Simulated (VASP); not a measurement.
Input of a VASP 6.6.1 run:

File INCAR:

```
PREC = Accurate
ENCUT = 520
EDIFF = 1E-6
ISMEAR = -1
SIGMA = 0.02
LREAL = F
LASPH = T
NELM = 100
ALGO = Normal
ISIF = 2
LWAVE = F
LCHARG = F
GGA = PS
NBANDS = 26
```

Contents of KPOINTS:

```
Automatic mesh
0
Gamma
  6 6 4
```

File POSCAR:

```
Zn2SeS
1.0
    3.8867024902      0.0000000000      0.0000000000
    0.0000000000      3.8867024902      0.0000000000
    0.0000000000      0.0000000000      5.4906681645
Zn Se S
2 1 1
Direct
    0.5000000000      0.0000000000      0.7633286466
    0.0000000000      0.5000000000      0.2366713534
    0.0000000000      0.0000000000      0.5000000000
    0.5000000000      0.5000000000      0.0000000000
```

Potentials or basis: VASP PAW PBE potentials, release 64 (Zn, Se, S).

Run with:

```sh
$ cat potpaw_PBE.64/Zn/POTCAR potpaw_PBE.64/Se/POTCAR potpaw_PBE.64/S/POTCAR > POTCAR
$ mpirun -np 1 vasp_std > vasp.out
```

Task: Predict the largest force.

Result: 0.006 eV/Å.

Task: What does it give for the pressure?

Result: 0.2 GPa.

Task: Predict the band gap on the k mesh.

Result: 1.56 eV, direct.

Forces in eV/Å, atoms in the order of the input:
```
Zn   0.000  0.000  0.006
Zn   0.000  0.000 -0.006
Se   0.000  0.000  0.000
S    0.000  0.000  0.000
```

Caveat: the PAW data sets were made with another functional, which shifts forces and pressure a little. A hybrid or GW would open this gap; PBEsol tends to underestimate it.

The PBEsol single point behind this (4 atoms in its input) needed 70 s of wall time on one MPI rank of Intel Xeon Platinum 8375C (Ice Lake). The host was shared with other jobs.
